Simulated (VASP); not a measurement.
# LaAl2Ag3 (P6/mmm) in VASP: notebook, part 2 of 2

VASP 6.6.1. Earlier steps stand in the parts before.

**3. Single point, PBEsol**

The input, INCAR:

```
ALGO     = Fast           # electronic algorithm
EDIFF    = 1E-6           # SCF threshold, eV
ENCUT    = 520            # plane-wave cutoff, eV
GGA      = PS             # functional
ISIF     = 2              # what is computed and relaxed
ISMEAR   = 0              # smearing method
LASPH    = T              # aspherical terms in the spheres
LCHARG   = T              # write CHGCAR
LELF     = T              # ELF
LREAL    = Auto         
LVHAR    = T            
LWAVE    = F              # write WAVECAR
NBANDS   = 90             # bands
NELM     = 100            # most SCF steps
PREC     = Accurate       # precision mode
SIGMA    = 0.05           # smearing width, eV
```

The input, KPOINTS:

```
k-points
0
Gamma
  3 3 3
```

The input, POSCAR:

```
LaAl2Ag3
1.0
   -2.8595273266     -4.9528466153     -4.1815804057
   -2.8595273266      4.9528466153     -4.1815804057
    5.7190546532      0.0000000000     -4.1815804057
La Al Ag
3 6 9
Direct
    0.3333333333      0.3333333333      0.3333333333
    0.0000000000      0.0000000000      0.0000000000
    0.6666666667      0.6666666667      0.6666666667
    0.3333333333      0.0000000000      0.6666666667
    1.0000000000      0.6666666667      0.3333333333
    0.6666666667      0.3333333333      1.0000000000
    0.3333333333      0.6666666667      0.0000000000
    1.0000000000      0.3333333333      0.6666666667
    0.6666666667      1.0000000000      0.3333333333
    1.0000000000      0.0000000000      0.5000000000
    0.6666666667      0.6666666667      0.1666666667
    0.3333333333      0.3333333333      0.8333333333
    0.1666666667      0.6666666667      0.6666666667
    0.8333333333      0.3333333333      0.3333333333
    0.5000000000      0.0000000000      0.0000000000
    0.3333333333      0.8333333333      0.3333333333
    0.0000000000      0.5000000000      0.0000000000
    0.6666666667      0.1666666667      0.6666666667
```

Potentials or basis: VASP PAW PBE potentials, release 64 (La, Al, Ag).

Command:

```sh
> cat potpaw_PBE.64/La/POTCAR potpaw_PBE.64/Al/POTCAR potpaw_PBE.64/Ag/POTCAR > POTCAR
> mpirun -np 1 vasp_std > vasp.out
```

OUTCAR:

```text
EDIFF = 1E-6
   ENCUT = 520
   GGA = PS
   ISIF = 2
   ISMEAR = 0
   LASPH = T
   LREAL = Auto
   NELM = 100
   PREC = Accurate

 ion  position               nearest neighbor table
   1  0.333  0.333  0.333-   5 3.30   9 3.30   8 3.30   4 3.30   6 3.30   7 3.30  15 3.54  17 3.54
                            10 3.54  16 3.54  14 3.54  16 3.54  14 3.54  12 3.54  12 3.54  18 3.54
   2  0.000  0.000  0.000-   6 3.30   7 3.30   4 3.30   5 3.30   8 3.30   9 3.30  13 3.54  14 3.54
                            16 3.54  18 3.54  11 3.54  12 3.54  17 3.54  15 3.54  17 3.54  15 3.54
   3  0.667  0.667  0.667-   4 3.30   8 3.30   5 3.30   9 3.30   6 3.30   7 3.30  15 3.54  17 3.54
                            10 3.54  13 3.54  18 3.54  18 3.54  13 3.54  11 3.54  11 3.54  16 3.54
   4  0.333  0.000  0.667-  12 2.66  13 2.66  10 2.66  15 2.66  16 2.66  18 2.66   8 3.30   7 3.30
                             2 3.30   3 3.30   1 3.30   9 3.30
   5  0.000  0.667  0.333-  11 2.66  16 2.66  10 2.66  17 2.66  13 2.66  14 2.66   9 3.30   7 3.30
                             2 3.30   1 3.30   3 3.30   8 3.30
   6  0.667  0.333  0.000-  14 2.66  18 2.66  17 2.66  15 2.66  11 2.66  12 2.66   2 3.30   8 3.30
                             9 3.30   1 3.30   3 3.30   7 3.30
   7  0.333  0.667  0.000-  13 2.66  16 2.66  15 2.66  17 2.66  11 2.66  12 2.66   2 3.30   4 3.30
                             5 3.30   1 3.30   3 3.30   6 3.30
   8  0.000  0.333  0.667-  12 2.66  18 2.66  10 2.66  17 2.66  13 2.66  14 2.66   4 3.30   2 3.30
                             6 3.30   3 3.30   1 3.30   5 3.30
   9  0.667  0.000  0.333-  11 2.66  14 2.66  10 2.66  15 2.66  16 2.66  18 2.66   5 3.30   2 3.30
[... 5 lines left out ...]
  12  0.333  0.333  0.833-   4 2.66   8 2.66   7 2.66   6 2.66  13 2.86  15 2.86  17 2.86  18 2.86
                             2 3.54   1 3.54   1 3.54   3 3.54
  13  0.167  0.667  0.667-   4 2.66   7 2.66   5 2.66   8 2.66  10 2.86  12 2.86  16 2.86  17 2.86
                             2 3.54   3 3.54   3 3.54   1 3.54
  14  0.833  0.333  0.333-   6 2.66   9 2.66   8 2.66   5 2.66  10 2.86  11 2.86  17 2.86  18 2.86
                             2 3.54   1 3.54   1 3.54   3 3.54
  15  0.500  0.000  0.000-   4 2.66   6 2.66   7 2.66   9 2.66  11 2.86  12 2.86  16 2.86  18 2.86
                             1 3.54   3 3.54   2 3.54   2 3.54
  16  0.333  0.833  0.333-   5 2.66   7 2.66   4 2.66   9 2.66  10 2.86  11 2.86  13 2.86  15 2.86
                             2 3.54   1 3.54   1 3.54   3 3.54
  17  0.000  0.500  0.000-   5 2.66   6 2.66   7 2.66   8 2.66  11 2.86  12 2.86  13 2.86  14 2.86
                             1 3.54   3 3.54   2 3.54   2 3.54
[... 191 lines left out ...]

 Free energy of the ion-electron system (eV)
  ---------------------------------------------------
  ext. energy  EPLUGINS =         0.00000000
  ---------------------------------------------------
  free energy    TOTEN  =       -75.91982318 eV

  energy without entropy =      -75.90741066  energy(sigma->0) =      -75.91361692

 E-fermi :   8.3014     XC(G=0): -11.0941

 val. band max:        8.2069936142   @ k =   0.0000   0.0000   0.0000
 cond. band min:       8.3075513458   @ k =  -0.3333   0.3333   0.0000
 fundamental gap:      0.1005577316
 Fermi energy:         8.3014420920

 k-point     1 :       0.0000    0.0000    0.0000
  band No.  band energies     occupation
      1     -24.4588      2.00000
      2     -24.4451      2.00000
      3     -24.4451      2.00000
      4      -8.2308      2.00000
      5      -8.2308      2.00000
      6      -8.2308      2.00000
[... 529 lines left out ...]
     86      10.1789      0.00000
     87      10.1974      0.00000
 [bands above 87 left out]

------------------------ aborting loop because EDIFF is reached ----------------------------------------

  FORCE on cell =-STRESS in cart. coord.  units (eV):
  Direction    XX          YY          ZZ          XY          YZ          ZX
  --------------------------------------------------------------------------------------
  -------------------------------------------------------------------------------------
  Total       -1.7004596     -1.7004596      1.3531896      0.0000000      0.0000000      0.0000000
  in kB       -7.6671871     -7.6671871      6.1013847      0.0000000      0.0000000      0.0000000
  external PRESSURE =      -3.0776632 kB  Pullay stress =       0.0000000 kB

 VOLUME and BASIS-vectors are now :
 -----------------------------------------------------------------------------
  energy-cutoff  :      520.00
  volume of cell :      355.34
      direct lattice vectors                 reciprocal lattice vectors
    -2.859527327 -4.952846615 -4.181580406    -0.058284691 -0.100952046 -0.079714677
    -2.859527327  4.952846615 -4.181580406    -0.058284691  0.100952046 -0.079714677
     5.719054653  0.000000000 -4.181580406     0.116569382  0.000000000 -0.079714677

 POSITION                                       TOTAL-FORCE (eV/Angst)
 -----------------------------------------------------------------------------------
      0.00000      0.00000     -4.18158        -0.000000      0.000000     -0.000000
      0.00000      0.00000      0.00000         0.000000      0.000000      0.000000
      0.00000      0.00000     -8.36316         0.000000      0.000000      0.000000
      2.85953     -1.65095     -4.18158        -0.000000     -0.000000      0.000000
     -0.00000      3.30190     -4.18158         0.000000     -0.000000      0.000000
     -2.85953     -1.65095     -4.18158         0.000000     -0.000000     -0.000000
[... 10 lines left out ...]
     -1.42976      2.47642     -2.09079         0.000000     -0.000000     -0.000000
      1.42976     -2.47642     -6.27237        -0.000000      0.000000     -0.000000
 -----------------------------------------------------------------------------------
    total drift:                               -0.000000     -0.000000     -0.000000

  FREE ENERGIE OF THE ION-ELECTRON SYSTEM (eV)
  ---------------------------------------------------
  free  energy   TOTEN  =       -75.9198231834 eV

  energy  without entropy=      -75.9074106586  energy(sigma->0) =      -75.91361692
```

OSZICAR:

```text
N       E                     dE             d eps       ncg     rms          rms(c)
DAV:   1     0.155223676934E+04    0.15522E+04   -0.58148E+04  1120   0.215E+03
DAV:   2     0.296345585717E+03   -0.12559E+04   -0.11599E+04  1168   0.494E+02
DAV:   3     0.111410450555E+02   -0.28520E+03   -0.26295E+03  1158   0.206E+02
[... 44 lines left out ...]
RMM:  48    -0.759198142799E+02   -0.53411E-05   -0.14789E-05  1272   0.130E-02    0.333E-02
RMM:  49    -0.759198178507E+02   -0.35708E-05   -0.12420E-05  1227   0.122E-02    0.309E-02
RMM:  50    -0.759198199020E+02   -0.20513E-05   -0.10242E-05  1187   0.128E-02    0.297E-02
RMM:  51    -0.759198224675E+02   -0.25656E-05   -0.93281E-06  1150   0.121E-02    0.275E-02
RMM:  52    -0.759198231834E+02   -0.71588E-06   -0.72603E-06  1093   0.125E-02
   1 F= -.75919823E+02 E0= -.75913617E+02  d E =-.124125E-01
```

stdout:

```text
POSCAR found type information on POSCAR LaAlAg
 POSCAR found :  3 types and      18 ions
 scaLAPACK will be used
 -----------------------------------------------------------------------------
|                                                                             |
|                                                                             |
|     You enforced a specific xc type in the INCAR file but a different       |
[... 35 lines left out ...]
WARNING in EDDRMM: call to ZHEGV failed, returncode =   6  3     51
WARNING in EDDRMM: call to ZHEGV failed, returncode =   6  3     41
WARNING in EDDRMM: call to ZHEGV failed, returncode =   6  3     72
WARNING in EDDRMM: call to ZHEGV failed, returncode =   6  3     56
WARNING in EDDRMM: call to ZHEGV failed, returncode =   8  4      3
WARNING in EDDRMM: call to ZHEGV failed, returncode =   6  3     66
WARNING in EDDRMM: call to ZHEGV failed, returncode =   6  3     48
```

Run time: 40 min. Hardware: 1 thread of Intel Xeon 8259CL, shared host; peak memory 0.5 GiB.

What came out:

```
Free energy            : -75.9198 eV
Pressure               : -0.3 GPa
Band gap on the k mesh : zero (bands 75 and 76 overlap by 0.21 eV)
```

Caveat: the PAW data sets were made with another functional, which shifts forces and pressure a little; spin-orbit coupling is left out, which moves the levels of the heavy elements.
